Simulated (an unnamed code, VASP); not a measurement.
# Cross-check of BaZrO3 between VASP and the unnamed code

One calculation is typed for both programs; each brings its own data sets and cutoff. How far apart do they land?

Main program and level: unnamed code; plane waves, with VASP 6.6.1 beside it; relaxation of cell and atoms at PBEsol and relaxation of cell and atoms at r2SCAN with rVV10.

## (1) The structure

Symmetry: Pm-3m, No. 221, cubic system. Conventional cell: a = 4.191 Å, b = 4.191 Å, c = 4.191 Å, α = 90.00°, β = 90.00°, γ = 90.00°. Nearest to Ba lie 12 O at 2.96 Å. Nearest to Zr lie 6 O at 2.10 Å. Nearest to O lie 2 Zr at 2.10 Å and 4 Ba at 2.96 Å. Farther neighbours and most contacts between anions are not listed.

Coordinates:

```cif
data_structure
_symmetry_space_group_name_H-M 'Pm-3m'
_symmetry_Int_Tables_number 221
_cell_length_a 4.1913
_cell_length_b 4.1913
_cell_length_c 4.1913
_cell_angle_alpha 90.000
_cell_angle_beta 90.000
_cell_angle_gamma 90.000
_cell_volume 73.63
loop_
_atom_site_label
_atom_site_type_symbol
_atom_site_symmetry_multiplicity
_atom_site_Wyckoff_symbol
_atom_site_fract_x
_atom_site_fract_y
_atom_site_fract_z
_atom_site_occupancy
Ba1 Ba 1 a 0.00000 0.00000 0.00000 1
Zr1 Zr 1 b 0.50000 0.50000 0.50000 1
O1 O 3 c 0.50000 0.50000 0.00000 1
```

## (2) VASP: relaxation of cell and atoms, PBEsol

The relaxed volume is the usual yardstick between codes: its relative difference is about their pressure difference at one cell divided by the bulk modulus.

Lines of VASP's logs that name or quote its potential files are left out.

Contents of INCAR:

```
SYSTEM = BaZrO3
PREC = Accurate
ENCUT = 520
EDIFF = 1E-07
NELM = 100
ISMEAR = 0
SIGMA = 0.03
LREAL = .FALSE.
ALGO = Normal
GGA = PS
NBANDS = 26
LORBIT = 11
LWAVE = .FALSE.
LCHARG = .FALSE.
KPAR = 4
IBRION = 2
NSW = 50
ISIF = 3
EDIFFG = -0.002
```

Contents of POSCAR:

```
BaZrO3
1.0
    4.1913400000      0.0000000000      0.0000000000
    0.0000000000      4.1913400000      0.0000000000
    0.0000000000      0.0000000000      4.1913400000
Ba Zr O
1 1 3
Direct
    0.0000000000      0.0000000000      0.0000000000
    0.5000000000      0.5000000000      0.5000000000
    0.5000000000      0.5000000000      0.0000000000
    0.5000000000      0.0000000000      0.5000000000
    0.0000000000      0.5000000000      0.5000000000
```

Contents of KPOINTS:

```
Automatic mesh
0
Gamma
6 6 6
0 0 0
```

The projector-augmented-wave data sets are Ba_sv, Zr_sv and O (PBE family, release 64).

The run is started by

```sh
> mpirun -np 4 vasp_std
```

Numbers of over 12 decimals in the logs are rounded to 6 here.

The log of the run:

```text
[banner, memory and clock lines left out]
running    4 mpi-ranks, on    1 nodes
 distrk:  each k-point on    1 cores,    4 groups
 distr:  one band on    1 cores,    1 groups

 POSCAR found type information on POSCAR BaZrO
 POSCAR found :  3 types and       5 ions
|                                                                             |
|               ----> ADVICE to this user running VASP <----                  |
|                                                                             |
|     You enforced a specific xc type in the INCAR file but a different       |
|     [... a line on the potential file left out ...]
|     I HOPE YOU KNOW WHAT YOU ARE DOING!                                     |
|                                                                             |

 LDA part: xc-table for (Slater+PW92), standard interpolation
 POSCAR, INCAR and KPOINTS ok, starting setup
 FFT: planning ... GRIDC
 FFT: planning ... GRID_SOFT
 FFT: planning ... GRID
 WAVECAR not read
 entering main loop
       N       E                     dE             d eps       ncg     rms          rms(c)
DAV:   1     0.320850158612E+03    0.32085E+03   -0.22206E+04  1040   0.152E+03
DAV:   2    -0.294955655578E+02   -0.35035E+03   -0.34236E+03  1292   0.370E+02
DAV:   3    -0.499556435607E+02   -0.20460E+02   -0.20407E+02  1646   0.866E+01
DAV:   4    -0.504921267022E+02   -0.53648E+00   -0.53587E+00  1438   0.112E+01
DAV:   5    -0.505036428165E+02   -0.11516E-01   -0.11515E-01  1484   0.127E+00    0.291E+01
DAV:   6    -0.437756563191E+02    0.67280E+01   -0.37239E+01  1272   0.388E+01    0.134E+01
DAV:   7    -0.436683885742E+02    0.10727E+00   -0.28765E+00  1474   0.953E+00    0.803E+00
DAV:   8    -0.436261151974E+02    0.42273E-01   -0.32925E-01  1324   0.448E+00    0.678E-01
DAV:   9    -0.436220926922E+02    0.40225E-02   -0.54495E-02  1462   0.135E+00    0.497E-01
DAV:  10    -0.436228177716E+02   -0.72508E-03   -0.14399E-02  1400   0.102E+00    0.253E-01
DAV:  11    -0.436224151823E+02    0.40259E-03   -0.21101E-03  1296   0.396E-01    0.290E-02
DAV:  12    -0.436224360799E+02   -0.20898E-04   -0.12510E-04  1418   0.783E-02    0.341E-02
DAV:  13    -0.436224339586E+02    0.21213E-05   -0.10972E-05  1468   0.239E-02    0.467E-03
DAV:  14    -0.436224339765E+02   -0.17918E-07   -0.14047E-06  1256   0.928E-03    0.287E-03
DAV:  15    -0.436224339194E+02    0.57147E-07   -0.16159E-07  1068   0.360E-03
   1 F= -.43622434E+02 E0= -.43622434E+02  d E =-.436224E+02
[...]
2 F= -.43622431E+02 E0= -.43622431E+02  d E =0.304686E-05
[...]
3 F= -.43622446E+02 E0= -.43622446E+02  d E =-.119222E-04
 curvature:  -0.23 expect dE=-0.683E-06 dE for cont linesearch -0.683E-06
 ZBRENT: interpolating
 opt :   0.3775  next Energy=   -43.622446 (dE=-0.125E-04)
 bond charge predicted
       N       E                     dE             d eps       ncg     rms          rms(c)
DAV:   1    -0.436224477832E+02   -0.18542E-05   -0.79971E-05  1106   0.735E-02    0.179E-02
DAV:   2    -0.436224455039E+02    0.22794E-05   -0.90823E-06  1104   0.197E-02    0.620E-03
DAV:   3    -0.436224450996E+02    0.40424E-06   -0.13587E-06  1444   0.884E-03    0.144E-03
DAV:   4    -0.436224449908E+02    0.10884E-06   -0.33390E-07  1002   0.294E-03    0.137E-03
DAV:   5    -0.436224448800E+02    0.11074E-06   -0.41651E-08   586   0.112E-03    0.611E-04
DAV:   6    -0.436224447457E+02    0.13431E-06   -0.45825E-08   558   0.109E-03    0.172E-04
DAV:   7    -0.436224447212E+02    0.24471E-07   -0.23166E-08   562   0.778E-04
   4 F= -.43622445E+02 E0= -.43622445E+02  d E =-.108019E-04
 curvature:  -0.19 expect dE=-0.313E-06 dE for cont linesearch -0.313E-06
 trial: gam=-0.15279 g(F)=  0.414E-64 g(S)=  0.166E-05 ort = 0.880E-05 (trialstep = 0.875E+00)
 search vector abs. value=  0.588E-07
 reached required accuracy - stopping structural energy minimisation
```

Hardware: 4 MPI ranks of AMD EPYC 7R43 (Zen 3), shared host.

OUTCAR, selected parts (step 2):

```text
ion  position               nearest neighbor table
   1  0.000  0.000  0.000-   3 2.96   4 2.96   5 2.96   4 2.96   5 2.96   3 2.96   5 2.96   5 2.96
                             3 2.96   4 2.96   4 2.96   3 2.96   2 3.63   2 3.63   2 3.63   2 3.63
   2  0.500  0.500  0.500-   3 2.10   4 2.10   5 2.10   3 2.10   4 2.10   5 2.10   1 3.63   1 3.63
                             1 3.63   1 3.63   1 3.63   1 3.63   1 3.63   1 3.63
   3  0.500  0.500  0.000-   2 2.10   2 2.10   1 2.96   1 2.96   1 2.96   1 2.96
   4  0.500  0.000  0.500-   2 2.10   2 2.10   1 2.96   1 2.96   1 2.96   1 2.96
   5  0.000  0.500  0.500-   2 2.10   2 2.10   1 2.96   1 2.96   1 2.96   1 2.96

  LATTYP: Found a simple cubic cell.
 ALAT       =     4.1913400000

 Subroutine GETGRP returns: Found 48 space group operations
 (whereof 48 operations were pure point group operations)

The static configuration has the point symmetry O_h .

 Found     20 irreducible k-points:

   k-points           NKPTS =     20   k-points in BZ     NKDIM =     20   number of bands    NBANDS=     26

   dimension x,y,z NGX =    32 NGY =   32 NGZ =   32
   dimension x,y,z NGXF=    64 NGYF=   64 NGZF=   64

   ENCUT  =  520.0 eV  38.22 Ry    6.18 a.u.   7.79  7.79  7.79*2*pi/ulx,y,z

   NELECT =      40.0000    total number of electrons

 k-points in reciprocal lattice and weights: Automatic mesh
   0.00000000  0.00000000  0.00000000       0.005
   0.16666667  0.00000000  0.00000000       0.028
   0.33333333  0.00000000  0.00000000       0.028
   0.50000000  0.00000000  0.00000000       0.014
   0.16666667  0.16666667  0.00000000       0.056
   0.33333333  0.16666667  0.00000000       0.111
   0.50000000  0.16666667  0.00000000       0.056
   0.33333333  0.33333333  0.00000000       0.056
   0.50000000  0.33333333  0.00000000       0.056
[...]
0.50000000  0.50000000  0.33333333       0.028
   0.50000000  0.50000000  0.50000000       0.005

 average (electrostatic) potential at core
       1 -33.4956       2 -77.9216       3 -69.3642       4 -69.3642       5 -69.3642

 E-fermi :   3.8524

 k-point     1 :       0.0000    0.0000    0.0000
  band No.  band energies     occupation
    ...
     16       2.6352      2.00000
     17       2.6352      2.00000
     18       3.4179      2.00000
     19       3.4179      2.00000
     20       3.4179      2.00000
     21       6.7439      0.00000
     22       6.7439      0.00000
     23       6.7439      0.00000
     24       8.1803      0.00000
     25       8.1803      0.00000
    ...

 k-point     2 :       0.1667    0.0000    0.0000
  band No.  band energies     occupation
    ...
     16       2.3808      2.00000
     17       2.4287      2.00000
     18       2.7530      2.00000
     19       3.3307      2.00000
     20       3.3307      2.00000
     21       6.8426      0.00000
     22       7.3658      0.00000
     23       7.3658      0.00000
     24       8.6233      0.00000
     25       8.6360      0.00000
    ...

 k-point     3 :       0.3333    0.0000    0.0000
  band No.  band energies     occupation
    ...
     16       2.0099      2.00000
     17       2.0377      2.00000
     18       2.0724      2.00000
     19       3.2234      2.00000
     20       3.2234      2.00000
     21       7.0678      0.00000
     22       8.6091      0.00000
     23       8.6091      0.00000
     24       9.5211      0.00000
     25       9.6501      0.00000
    ...

  Total       -0.0075656     -0.0075656     -0.0075656     -0.0000000     -0.0000000      0.0000000
  in kB       -0.1646974     -0.1646974     -0.1646974     -0.0000000     -0.0000000      0.0000000
  external PRESSURE =      -0.1646974 kB  Pullay stress =       0.0000000 kB

  energy-cutoff  :      520.00
  volume of cell :       73.60
      direct lattice vectors                 reciprocal lattice vectors
     4.190726369 -0.000000000 -0.000000000     0.238622117  0.000000000  0.000000000
    -0.000000000  4.190726369 -0.000000000     0.000000000  0.238622117  0.000000000
    -0.000000000 -0.000000000  4.190726369     0.000000000  0.000000000  0.238622117

 POSITION                                       TOTAL-FORCE (eV/Angst)
 -----------------------------------------------------------------------------------
      0.00000      0.00000      0.00000        -0.000000      0.000000      0.000000
      2.09536      2.09536      2.09536         0.000000     -0.000000      0.000000
      2.09536      2.09536     -0.00000        -0.000000      0.000000      0.000000
      2.09536     -0.00000      2.09536        -0.000000     -0.000000      0.000000
     -0.00000      2.09536      2.09536         0.000000     -0.000000      0.000000
 -----------------------------------------------------------------------------------
    total drift:                                0.000000     -0.000000     -0.000000

  FREE ENERGIE OF THE ION-ELECTRON SYSTEM (eV)
  ---------------------------------------------------
  free  energy   TOTEN  =       -43.6224447212 eV

  energy  without entropy=      -43.6224447212  energy(sigma->0) =      -43.62244472

 reached required accuracy - stopping structural energy minimisation

 total charge
# of ion       s       p       d       tot
------------------------------------------
    1        1.997   5.616   0.275   7.888
    2        2.203   6.086   1.446   9.735
    3        1.557   3.465   0.000   5.022
    4        1.557   3.465   0.000   5.022
    5        1.557   3.465   0.000   5.022
--------------------------------------------------
tot          8.871  22.098   1.721  32.690

[... 3 further parts left out ...]
```

## (3) the unnamed code: relaxation of cell and atoms, PBEsol

The unnamed code runs on its default PAW (the set named soft_2) files.

The same cell, functional, mesh and smearing now go to the unnamed code, which takes its cutoff from its data sets.

Contents of input.yaml:

```yaml
crystal:
  lattice:
    - [4.19134, 0.0, 0.0]
    - [0.0, 4.19134, 0.0]
    - [0.0, 0.0, 4.19134]
  atoms:
    - { symbol: Ba, position: [0.0, 0.0, 0.0] }
    - { symbol: Zr, position: [0.5, 0.5, 0.5] }
    - { symbol: O, position: [0.5, 0.5, 0.0] }
    - { symbol: O, position: [0.5, 0.0, 0.5] }
    - { symbol: O, position: [0.0, 0.5, 0.5] }
hamiltonian:
  xc: pbesol
  pseudopotentials: { kind: paw }
kpoints:
  mp_grid: { grid: [6, 6, 6] }
scf:
  occupations: { method: gaussian, width: 0.03 }
relax:
  f_tol: 0.01
  max_steps: 60
  cell: { stress_tol: 0.05 }
output:
  forces: true
  stress: true
  write_density: true
  write_potential: true
  elf: true
  volumetric_format: npy
```

The run is started by

```sh
> dft run input.yaml --threads 4 --pin off --max-ram 9216MiB --backend cpu --events-out ev --progress --plain --runs-dir out
```

The log of the run:

```text
Engine: dft, aarch64-unknown-linux-gnu
Pseudopotentials: kind: paw
Pseudopotential: Ba, paw, valence charge 10, recommended cutoff 420 eV (normal), Ba.paw
Pseudopotential: Zr, paw, valence charge 12, recommended cutoff 420 eV (normal), Zr.paw
Pseudopotential: O, paw, valence charge 6, recommended cutoff 420 eV (normal), O.paw
Functional definition: PBEsol
  exchange = pbesol_x
  correlation = pbesol_c
Crystal: 5 atoms, lattice volume = 73.631 Å³
Basis set: ecut = 420 eV, 1419 PW (Γ), exchange–correlation on 60×60×60 points (8 copies of the dense FFT grid, shifted against one another)
Bands: 25, of which v1, the nominal top of the filled ones, is band 20 counted from 1 (19 counted from 0)
Symmetry: 48 space group operations
Space group: Pm-3m (ITA 221), of the structure as read, at distance tolerance 4.2e-5 Å
k-points: 20 of 216
Non-local potential: Ba, projectors of the file, l = 0: 3, l = 1: 2, l = 2: 2, l = 3: 2
Non-local potential: Zr, projectors of the file, l = 0: 3, l = 1: 2, l = 2: 2, l = 3: 2
Non-local potential: O, projectors of the file, l = 0: 2, l = 1: 2, l = 2: 1
PAW form: soft (Blöchl's): semilocal exchange-correlation on the pseudo side does not see the compensation charge
PAW frozen core: Ba, regenerated for the run's functional, and the local potential with it (the file was generated under x = pbe(κ = 0.804, μ = 0.219515), c = pbe(β = 0.066725))
PAW frozen core: Zr, regenerated for the run's functional, and the local potential with it (the file was generated under x = pbe(κ = 0.804, μ = 0.219515), c = pbe(β = 0.066725))
PAW frozen core: O, regenerated for the run's functional, and the local potential with it (the file was generated under x = pbe(κ = 0.804, μ = 0.219515), c = pbe(β = 0.066725))
PAW one-centre angular grid: Ba, 194 points (default); XC on 64 Gauss nodes
PAW one-centre angular grid: Zr, 590 points (default); XC on 64 Gauss nodes
PAW one-centre angular grid: O, 110 points (default); XC on 64 Gauss nodes
Initial density: superposition of atomic densities (neutral atoms: chi_scale 0, normalization atom), corrected by the library's trained network
Initial wavefunctions: pseudopotential atomic-orbital guess
Functional: x = pbesol(κ = 0.804, μ = 0.123457), c = pbesol(β = 0.046)
SCF iter   1: F=—  HF=-11683.030119 eV  |F-HF|=—  |Δ(HF+E_count)|=         —  Δρ=1.59e-2  dr2=1.61e-1  ethr=1.77e-3  ⟨swp⟩=7.5  Hψ=2688  notcnv=0
preconditioner: auto → Resta (q_TF=auto, 2.464 Å⁻¹)  ε∞=3.8  [insulator: Δε(μ)=2.919 eV  Ē_g=15.977 eV  σ=0.030 eV  W_gap=1.00  n_scr=18 (ndim 8)  ℏωp=26.7 eV  f_vac=0.000  D(μ)=0.00/eV (n_scr^D=0)  ε∞_Penn≈3.8]
SCF iter   2: F=—  HF=-11682.993435 eV  |F-HF|=—  |Δ(HF+E_count)|=   3.67e-2  Δρ=4.89e-3  dr2=1.18e-2  ethr=4.03e-4  ⟨swp⟩=2.2  Hψ=1016  notcnv=0  defer=19
SCF iter   3: F=—  HF=-11682.990717 eV  |F-HF|=—  |Δ(HF+E_count)|=   2.72e-3  Δρ=1.16e-3  dr2=7.65e-4  ethr=2.96e-5  ⟨swp⟩=2.1  Hψ=843  notcnv=0  defer=20
SCF iter   4: F=—  HF=-11682.990705 eV  |F-HF|=—  |Δ(HF+E_count)|=   1.15e-5  Δρ=1.57e-4  dr2=9.98e-6  ethr=1.91e-6  ⟨swp⟩=2.1  Hψ=830  notcnv=0  defer=20
SCF iter   5: F=—  HF=-11682.990719 eV  |F-HF|=—  |Δ(HF+E_count)|=   1.41e-5  Δρ=4.04e-5  dr2=1.20e-6  ethr=2.49e-8  ⟨swp⟩=2.0  Hψ=878  notcnv=0  defer=20
SCF iter   6: F=-11682.990719 eV  HF=-11682.990719 eV  |F-HF|=7.08e-8  |Δ(HF+E_count)|=   6.90e-8  Δρ=1.01e-5  dr2=6.84e-8  ethr=2.50e-10  ⟨swp⟩=7.6  Hψ=3538  notcnv=0
SCF 1 converged in 6 iterations: F = -11682.990719 eV  dr2 = 6.84e-8
  greatest PAW one-centre occupation: 0.996 electrons in one spin orbital (limit 2), on the Zr atom at site 1 (counted from 0), in its partial waves of l = 0
relax step   1: F+E_penalty+E_count = -11682.99071939 eV  Δ(F+E_penalty+E_count) = +0.000e0 eV  max|allowed force component| = 2.837e-29 eV/Å  Δτ_max = 0.0000 Å  P = -1.231 GPa  Ω = 73.631 Å³  (6 SCF iters, dr2 threshold 1.00e-7 eV, accepted)
[...]
relax step   2: F+E_penalty+E_count = -11682.99505295 eV  Δ(F+E_penalty+E_count) = -4.334e-3 eV  max|allowed force component| = 2.535e-29 eV/Å  Δτ_max = 0.0000 Å  P = +0.679 GPa  Ω = 72.794 Å³  energy of the carried Pulay correction = +2.845e-3 eV  (5 SCF iters, dr2 threshold 5.00e-7 eV, accepted)
[...]
relax step   3: F+E_penalty+E_count = -11682.99466180 eV  Δ(F+E_penalty+E_count) = +3.912e-4 eV  max|allowed force component| = 1.310e-29 eV/Å  Δτ_max = 0.0000 Å  P = -0.008 GPa  Ω = 73.089 Å³  energy of the carried Pulay correction = +1.837e-3 eV  (4 SCF iters, dr2 threshold 5.00e-7 eV, accepted)
[...]
relax step   4: F+E_penalty+E_count = -11682.99333238 eV  Δ(F+E_penalty+E_count) = +1.329e-3 eV  max|allowed force component| = 4.339e-30 eV/Å  Δτ_max = 0.0000 Å  P = -0.048 GPa  Ω = 73.089 Å³  stress off target by 4.82e-2 GPa  SCF on the basis re-selected at this cell (its energy is not comparable with the rows above)  (6 SCF iters)
basis re-selected at this cell: Δ(F+E_penalty+E_count) = +1.329e-3 eV, ΔP = -0.040 GPa vs the last step (what re-selecting the basis moved, of the pressure what is left beyond the Pulay correction that the steps carried, after the strain that the cell walked since its last selection, with what the two solves' SCF thresholds leave and, on support functions, any second-order correction that the steps lacked; it is no m [...]
SCF converged after 6 iterations
Free energy (F): -11682.993332 eV
Harris-Foulkes:  -11682.993332 eV  (|F-HF|=0.00e0)
Internal energy: -11682.993332 eV  (E = F + TS)
E sigma→0 (E₀):  -11682.993332 eV
Fermi energy:    11.357087 eV
--- Per-component energies (eV) ---
  E_band       = -91.481286
  E_kinetic    = 1031.472190
  E_local      = -1929.070254  (includes V_loc(G=0)·N_el)
  E_nonlocal   = 279.852788
  E_hartree    = 680.865181
  E_xc         = -550.288644
  E_vxc        = -612.180806  (∫ρ·V_xc dr)
  E_paw        = -8495.844243  (= ΣΔE_a)
  E_vpaw       = -223.292932  (= ΣTr[D̂ρ^β])
  E_aug_tail   = 0.007366  (compensation charges beyond the density's cutoff)
  E_ewald      = -2700.410735
  E_core_change = 0.423017  (= ΣΔE_core)
  E_smearing   = -0.000000  (= −TS)
  E_closure    = -0.000000  (closes the sum)
  Σ components = -11682.993332   (vs F -11682.993332, Δ=0.00e0)
--- Forces (eV/Å), atoms counted from 1 ---
  atom   1  Ba     0.00000000    -0.00000000     0.00000000
  atom   2  Zr     0.00000000    -0.00000000     0.00000000
  atom   3  O      0.00000000     0.00000000    -0.00000000
  atom   4  O      0.00000000    -0.00000000    -0.00000000
  atom   5  O      0.00000000     0.00000000     0.00000000
  max |Σ_I F_I| component: 1.51e-29 eV/Å
--- Stress (GPa, compression-positive) ---
       -0.048189       0.000000       0.000000
        0.000000      -0.048189       0.000000
        0.000000       0.000000      -0.048189
  P = ⅓ Tr σ = -0.0482 GPa (-0.482 kbar)
--- Band table (eV; the first three rows and the last of 20) ---
  k-point 0: bands = [... 16 lower, 8.7452, 9.5870, 9.5870, 9.5870, 12.9439, 12.9439, 12.9439, 14.4201, ... 1 higher]
  k-point 1: bands = [... 16 lower, 8.5538, 8.9178, 9.4996, 9.4996, 13.0278, 13.5610, 13.5610, 14.8492, ... 1 higher]
  k-point 2: bands = [... 16 lower, 8.2043, 8.2224, 9.3931, 9.3931, 13.2160, 14.8000, 14.8000, 15.7444, ... 1 higher]
  k-point 19: bands = [... 16 lower, 7.2525, 9.7703, 9.7703, 9.7703, 15.7935, 15.7935, 15.7935, 16.8243, ... 1 higher]
--- Relaxed structure (3 steps of the walk, 3 accepted, 1 SCFs on fresh bases) ---
  F+E_penalty+E_count = -11682.99333238 eV   max|allowed force component| = 4.339e-30 eV/Å   (the final SCF, on the basis selected at the relaxed cell)
  cell:  # Å, volume = 73.0894 Å³
    - [4.181044, 0.0, 0]
    - [0, 4.181044, 0]
    - [0, 0, 4.181044]
  atoms:
    - { symbol: Ba, position: [0, 0, 0] }
    - { symbol: Zr, position: [0.5, 0.5, 0.5] }
    - { symbol: O, position: [0.5, 0.5, 0] }
    - { symbol: O, position: [0.5, 0, 0.5] }
    - { symbol: O, position: [0, 0.5, 0.5] }
```

It took 2.4 s on 4 threads of Arm Neoverse V2, shared host; peak memory 0.42 GiB; 8.3 s of CPU time.

## (4) Side by side

Known differences besides the PAW data sets themselves: both relaxations stop at a tolerance, which leaves soft axes loose, and VASP keeps its plane-wave basis; the cutoff is 420 eV in the unnamed code and 520 eV in VASP; the unnamed code makes its cores anew for this functional, VASP keeps those of its PBE data sets; VASP leaves aspherical gradient terms in its spheres out (LASPH is not set), the unnamed code keeps them; the unnamed code adds a Pulay correction to the stress that steers its cell, VASP none. Total energies have different zeros and are not compared.

Compared:

```csv
quantity,unnamed code,VASP,difference
volume (Å³),73.09,73.60,-0.69 %
"edge a after relaxation, in the typed setting (Å)",4.181,4.191,-0.23 %
```

The walks stopped with -0.05 GPa left in the unnamed code and -0.02 GPa in VASP; each walk ends within a tolerance, so the volume difference is uncertain by about these residues over the bulk modulus, most in soft cells.

[end of part 1 of 2]

[Lines on the potential files, build, host, timing and source positions are cut from VASP's logs without a mark.]

[Logs are printed without paths, hosts, clocks, repeated set-up lines and the standing remarks that a program may print on its own settings, such as how far it seeks lower states.]

[Hosts, paths, dates, database ids (printed as entryN), source tags and the programs' standing remarks are cut or masked in the printed files.]
